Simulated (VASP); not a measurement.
# LiMnF4 (C2/m) in VASP: single point with PBEsol+U

Aim: the single point of LiMnF4 with PBEsol+U.

Program: VASP 6.6.1. These are calculated values, not measurements. Logs are shortened: lines on timing, memory, paths and dates and some standing lists are left out, and cuts for length are marked.

### 1 The cell of the first run

It takes space group C2/m (No. 12, monoclinic). The conventional cell has a = 6.563 Å, b = 6.241 Å, c = 3.119 Å, α = 90.00°, β = 93.26°, γ = 90.00°. Within 2.4 Å of Mn (site symmetry 2/m) lie 6 F at 1.83 to 2.16 Å. Within 2.7 Å of F (site symmetry m) lie 2 Mn at 1.88 to 2.16 Å and 1 Li at 1.99 Å and 3 F at 2.59 to 2.63 Å. Within 2.4 Å of F (site symmetry 2) lie 1 Mn at 1.83 Å and 2 Li at 2.02 Å. Li (site symmetry 2/m) has 6 F at 1.99 to 2.02 Å within 2.6 Å.

### 2 Single point, PBEsol+U, collinear spin, ferromagnetic start

INCAR reads:

```
SYSTEM = LiMnF4
ALGO     = Normal         ! electronic algorithm
EDIFF    = 1E-7           ! SCF threshold, eV
ENCUT    = 520            ! plane-wave cutoff, eV
GGA      = PS             ! functional
ISIF     = 2              ! what is computed and relaxed
ISMEAR   = -1             ! smearing method
ISPIN    = 2              ! spin polarisation
LASPH    = .True.         ! aspherical terms in the spheres
LCHARG   = .False.        ! write CHGCAR
LDAU     = .True.         ! DFT+U
LDAUJ    = 0 0 0        
LDAUL    = 2 -1 -1        ! shell
LDAUPRINT= 1            
LDAUTYPE = 2            
LDAUU    = 3.9 0 0        ! U, eV
LMAXMIX  = 4              ! l up to which the mixer works
LORBIT   = 11             ! projections on sites
LREAL    = .False.        ! projectors in reciprocal space
LWAVE    = .False.        ! write WAVECAR
MAGMOM   = 4 4 0 0 0 0 0 0 0 0 0 0 ! initial moments
NBANDS   = 60             ! bands
NELM     = 150            ! most SCF steps
PREC     = Accurate       ! precision mode
SIGMA    = 0.02           ! smearing width, eV
```

KPOINTS reads:

```
k-points
0
Gamma
  3 4 4
  0 0 0
```

POSCAR reads:

```
LiMnF4
1.0
   -0.3551804400      0.0000000000      6.2275119200
   -3.2816135900      3.1204921500      0.0000000000
   -3.2816135900     -3.1204921500      0.0000000000
Mn F Li
2 8 2
Direct
    0.2500000000      0.0000000000      0.0000000000
    0.7500000000      0.0000000000      0.0000000000
    0.0169151635      0.1957108506      0.1957108506
    0.5169151635      0.1957108506      0.1957108506
    0.4830848365      0.8042891494      0.8042891494
    0.9830848365      0.8042891494      0.8042891494
    0.2500000000      0.2931557858      0.7068442142
    0.7500000000      0.2931557858      0.7068442142
    0.2500000000      0.7068442142      0.2931557858
    0.7500000000      0.7068442142      0.2931557858
    0.0000000000      0.5000000000      0.5000000000
    0.5000000000      0.5000000000      0.5000000000
```

Potentials or basis: VASP PAW PBE potentials, release 64 (Mn_pv, F, Li_sv).

On the command line:

```
$ cat potpaw_PBE.64/Mn_pv/POTCAR potpaw_PBE.64/F/POTCAR potpaw_PBE.64/Li_sv/POTCAR > POTCAR
$ mpirun -np 1 vasp_std > vasp.out
```

OUTCAR:

```text
SYSTEM = LiMnF4
   EDIFF = 1E-7
   ENCUT = 520
   GGA = PS
   ISIF = 2
   ISMEAR = -1
   ISPIN = 2
   LASPH = .True.
   LORBIT = 11
   LREAL = .False.
   NELM = 150
   PREC = Accurate

 ion  position               nearest neighbor table
   1  0.250  0.000  0.000-   7 1.83   9 1.83   3 1.88   5 1.88   4 2.16   6 2.16   2 3.12   2 3.12

   2  0.750  0.000  0.000-   8 1.83  10 1.83   4 1.88   6 1.88   5 2.16   3 2.16   1 3.12   1 3.12

   3  0.017  0.196  0.196-   1 1.88  11 1.99   2 2.16
   4  0.517  0.196  0.196-   2 1.88  12 1.99   1 2.16
   5  0.483  0.804  0.804-   1 1.88  12 1.99   2 2.16
   6  0.983  0.804  0.804-   2 1.88  11 1.99   1 2.16
   7  0.250  0.293  0.707-   1 1.83  11 2.02  12 2.02
   8  0.750  0.293  0.707-   2 1.83  11 2.02  12 2.02
   9  0.250  0.707  0.293-   1 1.83  11 2.02  12 2.02
  10  0.750  0.707  0.293-   2 1.83  11 2.02  12 2.02
  11  0.000  0.500  0.500-   3 1.99   6 1.99   7 2.02   8 2.02   9 2.02  10 2.02
  12  0.500  0.500  0.500-   4 1.99   5 1.99   7 2.02   8 2.02   9 2.02  10 2.02

  LATTYP: Found a base centered monoclinic cell.
 ALAT       =     6.5632271800
 B/A-ratio  =     0.9509017635
 C/A-ratio  =     0.9503910532
 COS(beta)  =    -0.0569415473

  Lattice vectors:

 A1 = (   3.2816135900,  -3.1204921500,   0.0000000000)
 A2 = (   3.2816135900,   3.1204921500,   0.0000000000)
 A3 = (  -0.3551804400,   0.0000000000,   6.2275119200)

Analysis of symmetry for initial positions (statically):
=====================================================================
 Subroutine PRICEL returns following result:

  LATTYP: Found a base centered monoclinic cell.
 ALAT       =     6.5632271800
 B/A-ratio  =     0.9509017635
 C/A-ratio  =     0.4751955266
 COS(beta)  =    -0.0569415473
[... 12 lines left out ...]
 Subroutine GETGRP returns: Found  4 space group operations
 (whereof  4 operations were pure point group operations)
 out of a pool of  4 trial point group operations.

The static configuration has the point symmetry C_2h.

Analysis of symmetry for dynamics (positions and initial velocities):
=====================================================================
 Subroutine PRICEL returns following result:

  LATTYP: Found a base centered monoclinic cell.
 ALAT       =     6.5632271800
 B/A-ratio  =     0.9509017635
 C/A-ratio  =     0.4751955266
 COS(beta)  =    -0.0569415473
[... 12 lines left out ...]
 Subroutine GETGRP returns: Found  4 space group operations
 (whereof  4 operations were pure point group operations)
 out of a pool of  4 trial point group operations.

The dynamic configuration has the point symmetry C_2h.

Analysis of structural, dynamic, and magnetic symmetry:
=====================================================================
 Subroutine PRICEL returns following result:

  LATTYP: Found a base centered monoclinic cell.
 ALAT       =     6.5632271800
 B/A-ratio  =     0.9509017635
 C/A-ratio  =     0.4751955266
 COS(beta)  =    -0.0569415473
[... 12 lines left out ...]
 Subroutine GETGRP returns: Found  4 space group operations
 (whereof  4 operations were pure point group operations)
 out of a pool of  4 trial point group operations.

The overall configuration has the point symmetry C_2h.

 Subroutine INISYM returns: Found  4 space group operations
 (whereof  4 operations are pure point group operations),
 and found     2 'primitive' translations

----------------------------------------------------------------------------------------

                                     Primitive cell

  volume of cell :      63.7713

  direct lattice vectors                    reciprocal lattice vectors
     3.281613590 -3.120492150  0.000000000     0.152364069 -0.160231135  0.008689945
     3.281613590  3.120492150  0.000000000     0.152364069  0.160231135  0.008689945
    -0.177590220  0.000000000  3.113755960     0.000000000  0.000000000  0.321155547
[... 154 lines left out ...]
  o =  0.9585  v = -0.0000  0.0000 -0.7975 -0.0647  0.5998  0.0000  0.0000  0.0000  0.0000  0.0000      0.0000  0.0000  0.0000  0.0000  0.0000  0.0000  0.0000  0.0000  0.0000  0.0000
  o =  0.9659  v = -0.7548  0.6560  0.0000  0.0000 -0.0000  0.0000  0.0000  0.0000  0.0000  0.0000      0.0000  0.0000  0.0000  0.0000  0.0000  0.0000  0.0000  0.0000  0.0000  0.0000
  o =  0.9741  v = -0.6560 -0.7548 -0.0000  0.0000 -0.0000  0.0000  0.0000  0.0000  0.0000  0.0000      0.0000  0.0000  0.0000  0.0000  0.0000  0.0000  0.0000  0.0000  0.0000  0.0000
  o =  0.9927  v = -0.0000 -0.0000  0.2898 -0.9130  0.2870  0.0000  0.0000  0.0000  0.0000  0.0000      0.0000  0.0000  0.0000  0.0000  0.0000  0.0000  0.0000  0.0000  0.0000  0.0000

atom =   2  type =  1  l = 2

 onsite density matrix

spin component  1

  0.9695  0.0041 -0.0000 -0.0000  0.0000
  0.0041  0.9706 -0.0000  0.0000 -0.0000
 -0.0000 -0.0000  0.8057 -0.1275 -0.2168
 -0.0000  0.0000 -0.1275  0.8968 -0.1762
  0.0000 -0.0000 -0.2168 -0.1762  0.6512

spin component  2

  0.0632  0.0095  0.0000  0.0000  0.0000
  0.0095  0.0645  0.0000 -0.0000  0.0000
  0.0000  0.0000  0.0994  0.0312  0.0917
  0.0000 -0.0000  0.0312  0.1349  0.0376
  0.0000  0.0000  0.0917  0.0376  0.1657

 occupancies and eigenvectors

  o =  0.0348  v =  0.0000  0.0000  0.0000  0.0000  0.0000  0.0000  0.0000 -0.8242  0.0453  0.5645      0.0000  0.0000  0.0000  0.0000  0.0000  0.0000  0.0000  0.0000  0.0000  0.0000
  o =  0.0543  v =  0.0000  0.0000  0.0000  0.0000  0.0000 -0.7294  0.6841  0.0000  0.0000 -0.0000      0.0000  0.0000  0.0000  0.0000  0.0000  0.0000  0.0000  0.0000  0.0000  0.0000
  o =  0.0734  v =  0.0000  0.0000  0.0000  0.0000  0.0000 -0.6841 -0.7294 -0.0000 -0.0000  0.0000      0.0000  0.0000  0.0000  0.0000  0.0000  0.0000  0.0000  0.0000  0.0000  0.0000
  o =  0.1146  v =  0.0000  0.0000  0.0000  0.0000  0.0000  0.0000  0.0000  0.1851 -0.9205  0.3441      0.0000  0.0000  0.0000  0.0000  0.0000  0.0000  0.0000  0.0000  0.0000  0.0000
  o =  0.2506  v =  0.0000  0.0000  0.0000  0.0000  0.0000  0.0000  0.0000 -0.5353 -0.3881 -0.7503      0.0000  0.0000  0.0000  0.0000  0.0000  0.0000  0.0000  0.0000  0.0000  0.0000
  o =  0.4026  v =  0.0000 -0.0000 -0.5291 -0.4027 -0.7469  0.0000  0.0000  0.0000  0.0000  0.0000      0.0000  0.0000  0.0000  0.0000  0.0000  0.0000  0.0000  0.0000  0.0000  0.0000
  o =  0.9585  v =  0.0000 -0.0000 -0.7975 -0.0647  0.5998  0.0000  0.0000  0.0000  0.0000  0.0000      0.0000  0.0000  0.0000  0.0000  0.0000  0.0000  0.0000  0.0000  0.0000  0.0000
  o =  0.9659  v = -0.7548  0.6560 -0.0000 -0.0000  0.0000  0.0000  0.0000  0.0000  0.0000  0.0000      0.0000  0.0000  0.0000  0.0000  0.0000  0.0000  0.0000  0.0000  0.0000  0.0000
  o =  0.9741  v = -0.6560 -0.7548  0.0000  0.0000 -0.0000  0.0000  0.0000  0.0000  0.0000  0.0000      0.0000  0.0000  0.0000  0.0000  0.0000  0.0000  0.0000  0.0000  0.0000  0.0000
  o =  0.9927  v =  0.0000 -0.0000  0.2898 -0.9130  0.2870  0.0000  0.0000  0.0000  0.0000  0.0000      0.0000  0.0000  0.0000  0.0000  0.0000  0.0000  0.0000  0.0000  0.0000  0.0000

 number of electron      88.0000044 magnetization       8.0000004

 Free energy of the ion-electron system (eV)
  ---------------------------------------------------
  ext. energy  EPLUGINS =         0.00000000
  ---------------------------------------------------
  free energy    TOTEN  =       -66.75012474 eV

  energy without entropy =      -66.75012474  energy(sigma->0) =      -66.75012474

 E-fermi :   0.7939     XC(G=0): -10.1987

 val. band max:        0.2667664587   @ k =   0.0000   0.5000   0.0000
 cond. band min:       2.3052579769   @ k =   0.0000   0.0000   0.0000
 fundamental gap:      2.0384915183
 Fermi energy:         0.7938799565

 spin component 1

 k-point     1 :       0.0000    0.0000    0.0000
  band No.  band energies     occupation
      1     -49.5292      1.00000
      2     -49.5266      1.00000
      3     -49.4710      1.00000
      4     -49.4518      1.00000
      5     -49.0736      1.00000
      6     -49.0590      1.00000
[... 992 lines left out ...]
     55      11.7600      0.00000
     56      11.7650      0.00000
 Fermi energy:         0.7938799565

 spin component 2

 k-point     1 :       0.0000    0.0000    0.0000
  band No.  band energies     occupation
      1     -45.7014      1.00000
      2     -45.6981      1.00000
      3     -45.4421      1.00000
      4     -45.4169      1.00000
      5     -44.4595      1.00000
      6     -44.4412      1.00000
[... 992 lines left out ...]
     55      11.9380      0.00000
     56      12.4411      0.00000
 [bands above 56 left out]

------------------------ aborting loop because EDIFF is reached ----------------------------------------

  FORCE on cell =-STRESS in cart. coord.  units (eV):
  Direction    XX          YY          ZZ          XY          YZ          ZX
  --------------------------------------------------------------------------------------
  -------------------------------------------------------------------------------------
  Total        1.1916116      2.3152996      1.6838816      0.0000000      0.0000000      0.3786946
  in kB       14.9689104     29.0845723     21.1527593      0.0000000      0.0000000      4.7571248
  external PRESSURE =      21.7354140 kB  Pullay stress =       0.0000000 kB

 VOLUME and BASIS-vectors are now :
 -----------------------------------------------------------------------------
  energy-cutoff  :      520.00
  volume of cell :      127.54
      direct lattice vectors                 reciprocal lattice vectors
    -0.355180440  0.000000000  6.227511920     0.000000000  0.000000000  0.160577774
    -3.281613590  3.120492150  0.000000000    -0.152364069  0.160231135 -0.008689945
    -3.281613590 -3.120492150  0.000000000    -0.152364069 -0.160231135 -0.008689945

 POSITION                                       TOTAL-FORCE (eV/Angst)
 -----------------------------------------------------------------------------------
     -0.08880      0.00000      1.55688        -0.000000     -0.000000     -0.000000
     -0.26639      0.00000      4.67063        -0.000000     -0.000000     -0.000000
     -1.29050      0.00000      0.10534        -0.039747     -0.000000     -0.103681
     -1.46809      0.00000      3.21910        -0.039747     -0.000000     -0.103681
     -5.45031      0.00000      3.00842         0.039747     -0.000000      0.103681
     -5.62790      0.00000      6.12217         0.039747     -0.000000      0.103681
     -3.37041     -1.29091      1.55688        -0.000000      0.161719     -0.000000
     -3.54800     -1.29091      4.67063        -0.000000      0.161719     -0.000000
     -3.37041      1.29091      1.55688        -0.000000     -0.161719     -0.000000
     -3.54800      1.29091      4.67063        -0.000000     -0.161719     -0.000000
     -3.28161      0.00000      0.00000        -0.000000     -0.000000     -0.000000
     -3.45920      0.00000      3.11376        -0.000000     -0.000000     -0.000000
 -----------------------------------------------------------------------------------
    total drift:                                0.000000     -0.000000      0.000000

  FREE ENERGIE OF THE ION-ELECTRON SYSTEM (eV)
  ---------------------------------------------------
  free  energy   TOTEN  =       -66.7501247365 eV

  energy  without entropy=      -66.7501247365  energy(sigma->0) =      -66.75012474

 total charge

# of ion       s       p       d       tot
------------------------------------------
    1        0.283   6.337   4.794  11.414
    2        0.283   6.337   4.794  11.414
    3        1.736   4.363   0.000   6.099
    4        1.736   4.363   0.000   6.099
    5        1.736   4.363   0.000   6.099
    6        1.736   4.363   0.000   6.099
    7        1.735   4.366   0.000   6.101
    8        1.735   4.366   0.000   6.101
    9        1.735   4.366   0.000   6.101
   10        1.735   4.366   0.000   6.101
   11        2.011   0.042   0.000   2.053
   12        2.011   0.042   0.000   2.053
--------------------------------------------------
tot         18.471  47.674   9.589  75.734

 magnetization (x)

# of ion       s       p       d       tot
------------------------------------------
    1        0.029   0.027   3.761   3.817
    2        0.029   0.027   3.761   3.817
    3        0.003   0.031   0.000   0.034
    4        0.003   0.031   0.000   0.034
    5        0.003   0.031   0.000   0.034
    6        0.003   0.031   0.000   0.034
    7        0.000   0.001   0.000   0.001
    8        0.000   0.001   0.000   0.001
    9        0.000   0.001   0.000   0.001
   10        0.000   0.001   0.000   0.001
   11        0.000   0.001   0.000   0.001
   12        0.000   0.001   0.000   0.001
--------------------------------------------------
tot          0.071   0.183   7.523   7.777
```

Run time: 4.4 min. Hardware: 1 thread of Intel Xeon Platinum 8375C at 2.90GHz (Ice Lake), shared host; peak memory 0.4 GiB.

What came out:

| Item | Value |
| --- | --- |
| Free energy | -66.7501 eV |
| Largest force | 0.162 eV/Å |
| Band gap on the k mesh | 2.04 eV |
| Net moment | 8.00 μB per cell |
| Site moments | Mn +3.82; F +0.03, +0.00 (each value once); Li +0.00 μB |
| Valence electrons inside the program's atomic spheres | Mn 11.41; F 6.10; Li 2.05 |

Forces on the atoms (eV/Å):
```
Mn   0.000  0.000  0.000
Mn   0.000  0.000  0.000
F   -0.040  0.000 -0.104
F   -0.040  0.000 -0.104
F    0.040  0.000  0.104
F    0.040  0.000  0.104
F    0.000  0.162  0.000
F    0.000  0.162  0.000
F    0.000 -0.162  0.000
F    0.000 -0.162  0.000
Li   0.000  0.000  0.000
Li   0.000  0.000  0.000
```

Levels at points of the mesh, in eV from the valence-band top:
Spin up:
| k point | band 45 | band 46 | band 47 | band 48 | band 49 | band 50 | band 51 | band 52 |
| --- | --- | --- | --- | --- | --- | --- | --- | --- |
| (0.00, 0.00, 0.00) | -1.15 | -1.14 | -0.69 | -0.04 | 2.04 | 2.38 | 6.43 | 10.44 |
| (0.00, 0.50, 0.00) | -1.39 | -1.28 | -0.46 | 0.00 | 2.46 | 2.60 | 8.12 | 9.18 |
| (0.00, 0.50, 0.50) | -1.09 | -0.90 | -0.65 | -0.17 | 2.04 | 2.36 | 9.82 | 9.88 |
Spin down:
| k point | band 38 | band 39 | band 40 | band 41 | band 42 | band 43 |
| --- | --- | --- | --- | --- | --- | --- |
| (0.00, 0.00, 0.00) | -1.75 | -1.62 | -1.31 | 4.05 | 4.41 | 4.42 |
| (0.00, 0.50, 0.00) | -1.79 | -1.76 | -1.64 | 4.12 | 4.30 | 4.38 |
| (0.00, 0.50, 0.50) | -1.80 | -1.78 | -1.56 | 4.10 | 4.27 | 4.40 |

Eigenvalues of the final occupation matrices:
| site | spin | trace | eigenvalues |
| --- | --- | --- | --- |
| site 1 d | 1 | 4.29 | 0.40 0.96 0.97 0.97 0.99 |
| site 1 d | 2 | 0.53 | 0.03 0.05 0.07 0.11 0.25 |
| site 2 d | 1 | 4.29 | 0.40 0.96 0.97 0.97 0.99 |
| site 2 d | 2 | 0.53 | 0.03 0.05 0.07 0.11 0.25 |

Caveat: the cutoff is under 1.25 times the usual one of these potentials, so pressure, stress and relaxed cells hold a basis-set (Pulay) error; the PAW data sets were made with another functional, which shifts forces and pressure a little; the run started ferromagnetic, and an antiferromagnetic order may lie lower in energy. The state reached can hang on the start; a lower one may exist.
